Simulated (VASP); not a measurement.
# Li3SbS3 (R-3) in VASP: electric field gradients with r2SCAN

Aim: the electric field gradients of Li3SbS3 with r2SCAN.

Everything below comes from runs of VASP 6.6.1. Logs are shortened: lines on timing, memory, paths and dates and some standing lists are left out, and cuts for length are marked.

## 1. The cell of the first run

The structure is trigonal, space group R-3 (No. 148). Conventional cell: a = 7.137 Å, b = 7.137 Å, c = 19.492 Å, α = 90.00°, β = 90.00°, γ = 120.00°. Li (site symmetry 1) has 4 S at 2.48 to 2.49 Å and 3 Li at 3.01 to 3.08 Å and 1 Sb at 3.29 Å within 3.3 Å. Sb (site symmetry 3) has 6 S at 2.57 to 3.11 Å and 3 Li at 3.29 Å within 3.4 Å. Within 3.3 Å of S (site symmetry 1) lie 4 Li at 2.48 to 2.49 Å and 2 Sb at 2.57 to 3.11 Å.

## 2. Electric field gradients, r2SCAN

File POSCAR:

```
Li3SbS3
1.0
    3.5684641734      2.0602537511      6.4974613493
   -3.5684641734      2.0602537511      6.4974613493
    0.0000000000     -4.1205075022      6.4974613493
Li Sb S
6 2 6
Direct
    0.3130870000      0.9080330000      0.6338490000
    0.3661510000      0.6869130000      0.0919670000
    0.9080330000      0.6338490000      0.3130870000
    0.0919670000      0.3661510000      0.6869130000
    0.6338490000      0.3130870000      0.9080330000
    0.6869130000      0.0919670000      0.3661510000
    0.8184600000      0.8184600000      0.8184600000
    0.1815400000      0.1815400000      0.1815400000
    0.5664950000      0.9640530000      0.2310070000
    0.0359470000      0.7689930000      0.4335050000
    0.2310070000      0.5664950000      0.9640530000
    0.7689930000      0.4335050000      0.0359470000
    0.9640530000      0.2310070000      0.5664950000
    0.4335050000      0.0359470000      0.7689930000
```

File INCAR.step1:

```
PREC = Accurate ; ENCUT = 520
ISMEAR = -1 ; SIGMA = 0.02
LREAL = F ; LASPH = T
NELM = 100 ; NBANDS = 45
GGA = PE ; ALGO = Normal
EDIFF = 1E-4 ; LWAVE = T
LCHARG = F
```

File INCAR.step2:

```
PREC = Accurate ; ENCUT = 520
EDIFF = 1E-8 ; ISMEAR = -1
SIGMA = 0.02 ; LREAL = F
LASPH = T ; NELM = 100
ALGO = Normal ; ISIF = 2
LWAVE = F ; LCHARG = F
METAGGA = R2SCAN ; LMIXTAU = T
LEFG = T ; NBANDS = 45
ISTART = 1
```

File KPOINTS:

```
regular mesh
0
Gamma
  5 5 5
```

Potentials or basis: VASP PAW PBE potentials, release 64 (Li_sv, Sb, S).

Launch:

```
cat potpaw_PBE.64/Li_sv/POTCAR potpaw_PBE.64/Sb/POTCAR potpaw_PBE.64/S/POTCAR > POTCAR
cp INCAR.step1 INCAR
mpirun -np 1 vasp_std > vasp.out
cp INCAR.step2 INCAR
mpirun -np 1 vasp_std > vasp.out
```

OUTCAR:

```text
PREC = Accurate
   ENCUT = 520
   EDIFF = 1E-8
   ISMEAR = -1
   LREAL = F
   LASPH = T
   NELM = 100
   ISIF = 2
   METAGGA = R2SCAN
   ISTART = 1

 ion  position               nearest neighbor table
   1  0.313  0.908  0.634-   9 2.48  13 2.48  14 2.49  11 2.49
   2  0.366  0.687  0.092-  12 2.48  14 2.48  11 2.49  10 2.49
   3  0.908  0.634  0.313-  13 2.48  11 2.48  10 2.49   9 2.49
   4  0.092  0.366  0.687-  10 2.48  12 2.48  13 2.49  14 2.49
   5  0.634  0.313  0.908-  11 2.48   9 2.48  12 2.49  13 2.49
   6  0.687  0.092  0.366-  14 2.48  10 2.48   9 2.49  12 2.49
   7  0.818  0.818  0.818-  10 2.57  12 2.57  14 2.57  13 3.11   9 3.11  11 3.11
   8  0.182  0.182  0.182-  13 2.57  11 2.57   9 2.57  10 3.11  14 3.11  12 3.11
   9  0.566  0.964  0.231-   1 2.48   5 2.48   6 2.49   3 2.49   8 2.57   7 3.11
  10  0.036  0.769  0.434-   4 2.48   6 2.48   3 2.49   2 2.49   7 2.57   8 3.11
  11  0.231  0.566  0.964-   5 2.48   3 2.48   2 2.49   1 2.49   8 2.57   7 3.11
  12  0.769  0.434  0.036-   2 2.48   4 2.48   5 2.49   6 2.49   7 2.57   8 3.11
  13  0.964  0.231  0.566-   3 2.48   1 2.48   4 2.49   5 2.49   8 2.57   7 3.11
  14  0.434  0.036  0.769-   6 2.48   2 2.48   1 2.49   4 2.49   7 2.57   8 3.11

  LATTYP: Found a trigonal (rhomboedric) cell.
 ALAT       =     7.6938667821
 COS(alpha) =     0.5697673626

  Lattice vectors:

 A1 = (   3.5684641734,   2.0602537511,   6.4974613493)
 A2 = (  -3.5684641734,   2.0602537511,   6.4974613493)
 A3 = (   0.0000000000,  -4.1205075022,   6.4974613493)

Analysis of symmetry for initial positions (statically):
=====================================================================
 Subroutine PRICEL returns:
 Original cell was already a primitive cell.

 Routine SETGRP: Setting up the symmetry group for a
 trigonal (rhombohedral) supercell.

 Subroutine GETGRP returns: Found  6 space group operations
 (whereof  6 operations were pure point group operations)
 out of a pool of 12 trial point group operations.

The static configuration has the point symmetry S_6 .

Analysis of symmetry for dynamics (positions and initial velocities):
=====================================================================
 Subroutine PRICEL returns:
 Original cell was already a primitive cell.

 Routine SETGRP: Setting up the symmetry group for a
 trigonal (rhombohedral) supercell.

 Subroutine GETGRP returns: Found  6 space group operations
 (whereof  6 operations were pure point group operations)
 out of a pool of 12 trial point group operations.

The dynamic configuration has the point symmetry S_6 .

 Subroutine INISYM returns: Found  6 space group operations
 (whereof  6 operations are pure point group operations),
 and found     1 'primitive' translations

----------------------------------------------------------------------------------------

                                     Primitive cell

  volume of cell :     286.6137

  direct lattice vectors                    reciprocal lattice vectors
     3.568464173  2.060253751  6.497461349     0.140116301  0.080896184  0.051302088
    -3.568464173  2.060253751  6.497461349    -0.140116301  0.080896184  0.051302088
     0.000000000 -4.120507502  6.497461349     0.000000000 -0.161792368  0.051302088

  length of vectors
     7.693866782  7.693866782  7.693866782     0.169731183  0.169731183  0.169731183

  position of ions in fractional coordinates (direct lattice)
     0.313087000  0.908033000  0.633849000
     0.366151000  0.686913000  0.091967000
     0.908033000  0.633849000  0.313087000
     0.091967000  0.366151000  0.686913000
     0.633849000  0.313087000  0.908033000
     0.686913000  0.091967000  0.366151000
     0.818460000  0.818460000  0.818460000
     0.181540000  0.181540000  0.181540000
     0.566495000  0.964053000  0.231007000
     0.035947000  0.768993000  0.433505000
     0.231007000  0.566495000  0.964053000
     0.768993000  0.433505000  0.035947000
     0.964053000  0.231007000  0.566495000
[... 122 lines left out ...]
 maximum number of plane-waves:      7747
 NGX is ok and might be reduce to    60
   NGX = 29   NGY = 29   NGZ = 29

 number of electron      63.9999997 magnetization

 Free energy of the ion-electron system (eV)
  ---------------------------------------------------
  ext. energy  EPLUGINS =         0.00000000
  ---------------------------------------------------
  free energy    TOTEN  =      -128.52670169 eV

  energy without entropy =     -128.52670169  energy(sigma->0) =     -128.52670169

 E-fermi :   3.1964     XC(G=0):  -8.8727

 val. band max:        2.7930043648   @ k =   0.4000   0.4000   0.4000
 cond. band min:       5.2378530320   @ k =   0.4000   0.0000  -0.2000
 fundamental gap:      2.4448486672
 Fermi energy:         3.1963821723

 k-point     1 :       0.0000    0.0000    0.0000
  band No.  band energies     occupation
      1     -43.9678      2.00000
      2     -43.9627      2.00000
      3     -43.9627      2.00000
      4     -43.9619      2.00000
      5     -43.9619      2.00000
      6     -43.9581      2.00000
[... 1070 lines left out ...]
     43       9.0304      0.00000
     44       9.2302      0.00000
 [bands above 44 left out]

------------------------ aborting loop because EDIFF is reached ----------------------------------------

  FORCE on cell =-STRESS in cart. coord.  units (eV):
  Direction    XX          YY          ZZ          XY          YZ          ZX
  --------------------------------------------------------------------------------------
  -------------------------------------------------------------------------------------
  Total       -1.5014274     -1.5014274     -0.8775606     -0.0000052      0.0000000     -0.0000000
  in kB       -8.3930133     -8.3930133     -4.9055838     -0.0000290      0.0000000     -0.0000000
  external PRESSURE =      -7.2305368 kB  Pullay stress =       0.0000000 kB

 VOLUME and BASIS-vectors are now :
 -----------------------------------------------------------------------------
  energy-cutoff  :      520.00
  volume of cell :      286.61
      direct lattice vectors                 reciprocal lattice vectors
     3.568464173  2.060253751  6.497461349     0.140116301  0.080896184  0.051302088
    -3.568464173  2.060253751  6.497461349    -0.140116301  0.080896184  0.051302088
     0.000000000 -4.120507502  6.497461349     0.000000000 -0.161792368  0.051302088

 POSITION                                       TOTAL-FORCE (eV/Angst)
 -----------------------------------------------------------------------------------
     -2.12304     -0.09596     12.05259        -0.000076      0.011281      0.024123
     -1.14463      1.79063      7.43979         0.009732      0.005707     -0.024123
      0.97842      1.88659     12.05259         0.009808     -0.005575      0.024123
     -0.97842     -1.88659      7.43979        -0.009808      0.005575     -0.024123
      1.14463     -1.79063     12.05259        -0.009732     -0.005707      0.024123
      2.12304      0.09596      7.43979         0.000076     -0.011281     -0.024123
      0.00000      0.00000     15.95374         0.000000      0.000000     -0.319011
      0.00000      0.00000      3.53865         0.000000     -0.000000      0.319011
     -1.41867      2.20145     11.44564        -0.105280     -0.039633     -0.007397
     -2.61585     -0.12788      8.04675        -0.018317     -0.110991      0.007397
     -1.19718     -2.32933     11.44564         0.086963     -0.071359     -0.007397
      1.19718      2.32933      8.04675        -0.086963      0.071359      0.007397
      2.61585      0.12788     11.44564         0.018317      0.110991     -0.007397
      1.41867     -2.20145      8.04675         0.105280      0.039633      0.007397
 -----------------------------------------------------------------------------------
    total drift:                                0.000000     -0.000000      0.000000

  FREE ENERGIE OF THE ION-ELECTRON SYSTEM (eV)
  ---------------------------------------------------
  free  energy   TOTEN  =      -128.5267016947 eV

  energy  without entropy=     -128.5267016947  energy(sigma->0) =     -128.52670169

 Electric field gradients (V/A^2)
---------------------------------------------------------------------
 ion       V_xx      V_yy      V_zz      V_xy      V_xz      V_yz
---------------------------------------------------------------------
   1      -0.074    -0.057     0.131    -0.106    -0.011     0.034
   2      -0.153     0.022     0.131     0.060    -0.024    -0.026
   3       0.030    -0.161     0.131     0.046     0.035    -0.008
   4       0.030    -0.161     0.131     0.046     0.035    -0.008
   5      -0.153     0.022     0.131     0.060    -0.024    -0.026
   6      -0.074    -0.057     0.131    -0.106    -0.011     0.034
   7      46.032    46.032   -92.065     0.000    -0.000    -0.000
   8      46.032    46.032   -92.065     0.000    -0.000    -0.000
   9      44.705   -43.651    -1.054    14.996    61.703    -9.861
  10     -34.548    35.603    -1.054    30.762   -39.391   -48.506
  11      -8.575     9.630    -1.054   -45.757   -22.312    58.367
  12      -8.575     9.630    -1.054   -45.757   -22.312    58.367
  13     -34.548    35.603    -1.054    30.762   -39.391   -48.506
  14      44.705   -43.651    -1.054    14.996    61.703    -9.861
---------------------------------------------------------------------

 Electric field gradients after diagonalization (V/A^2)
 (convention: |V_zz| > |V_xx| > |V_yy|)
----------------------------------------------------------------------
 ion       V_xx      V_yy      V_zz     asymmetry (V_yy - V_xx)/ V_zz
----------------------------------------------------------------------
   1       0.142     0.030    -0.172       0.647
   2       0.142     0.030    -0.172       0.647
   3       0.142     0.030    -0.172       0.647
   4       0.142     0.030    -0.172       0.647
   5       0.142     0.030    -0.172       0.647
   6       0.142     0.030    -0.172       0.647
   7      46.032    46.032   -92.065       0.000
   8      46.032    46.032   -92.065       0.000
   9     -60.626   -27.352    87.978       0.378
  10     -60.626   -27.352    87.978       0.378
  11     -60.626   -27.352    87.978       0.378
  12     -60.626   -27.352    87.978       0.378
  13     -60.626   -27.352    87.978       0.378
  14     -60.626   -27.352    87.978       0.378
----------------------------------------------------------------------

           NMR quadrupolar parameters

 Cq : quadrupolar parameter    Cq=e*Q*V_zz/h
 eta: asymmetry parameters     (V_yy - V_xx)/ V_zz
 Q  : nuclear electric quadrupole moment in mb (millibarn)
----------------------------------------------------------------------
 ion       Cq(MHz)       eta       Q (mb)
----------------------------------------------------------------------
   1      -0.000       0.647       1.000
   2      -0.000       0.647       1.000
   3      -0.000       0.647       1.000
   4      -0.000       0.647       1.000
   5      -0.000       0.647       1.000
   6      -0.000       0.647       1.000
   7      -0.223       0.000       1.000
   8      -0.223       0.000       1.000
   9       0.213       0.378       1.000
  10       0.213       0.378       1.000
  11       0.213       0.378       1.000
  12       0.213       0.378       1.000
  13       0.213       0.378       1.000
  14       0.213       0.378       1.000
----------------------------------------------------------------------
```

It took 22 min on 1 thread of Intel Xeon 6975P-C (Granite Rapids), shared host; peak memory 0.69 GiB.

What came out:

```
Free energy                             : -128.5267 eV
Largest force                           : 0.319 eV/Å
Band gap on the k mesh                  : 2.44 eV (least direct gap 2.48 eV)
Largest electric field gradient by atom : Li -0.2; Sb -92.1; S +88.0 V/Å²
```

Forces on the atoms (eV/Å):
```
Li   0.000  0.011  0.024
Li   0.010  0.006 -0.024
Li   0.010 -0.006  0.024
Li  -0.010  0.006 -0.024
Li  -0.010 -0.006  0.024
Li   0.000 -0.011 -0.024
Sb   0.000  0.000 -0.319
Sb   0.000  0.000  0.319
S   -0.105 -0.040 -0.007
S   -0.018 -0.111  0.007
S    0.087 -0.071 -0.007
S   -0.087  0.071  0.007
S    0.018  0.111 -0.007
S    0.105  0.040  0.007
```

Electric field gradients, principal values (V/Å²):
```csv
atom,least,middle,greatest (by size)
1 Li,0.030,0.142,-0.172
2 Li,0.030,0.142,-0.172
3 Li,0.030,0.142,-0.172
4 Li,0.030,0.142,-0.172
5 Li,0.030,0.142,-0.172
6 Li,0.030,0.142,-0.172
7 Sb,46.032,46.032,-92.065
8 Sb,46.032,46.032,-92.065
9 S,-27.352,-60.626,87.978
10 S,-27.352,-60.626,87.978
11 S,-27.352,-60.626,87.978
12 S,-27.352,-60.626,87.978
13 S,-27.352,-60.626,87.978
14 S,-27.352,-60.626,87.978
```

Caveat: the cutoff is under 1.25 times the usual one of these potentials, so pressure, stress and relaxed cells hold a basis-set (Pulay) error; without QUAD_EFG the Cq values of the log hold for a quadrupole moment of 1 mb, not for the nuclei; the PAW data sets were made with another functional, which shifts forces and pressure a little; spin-orbit coupling is left out, which moves the levels of the heavy elements.
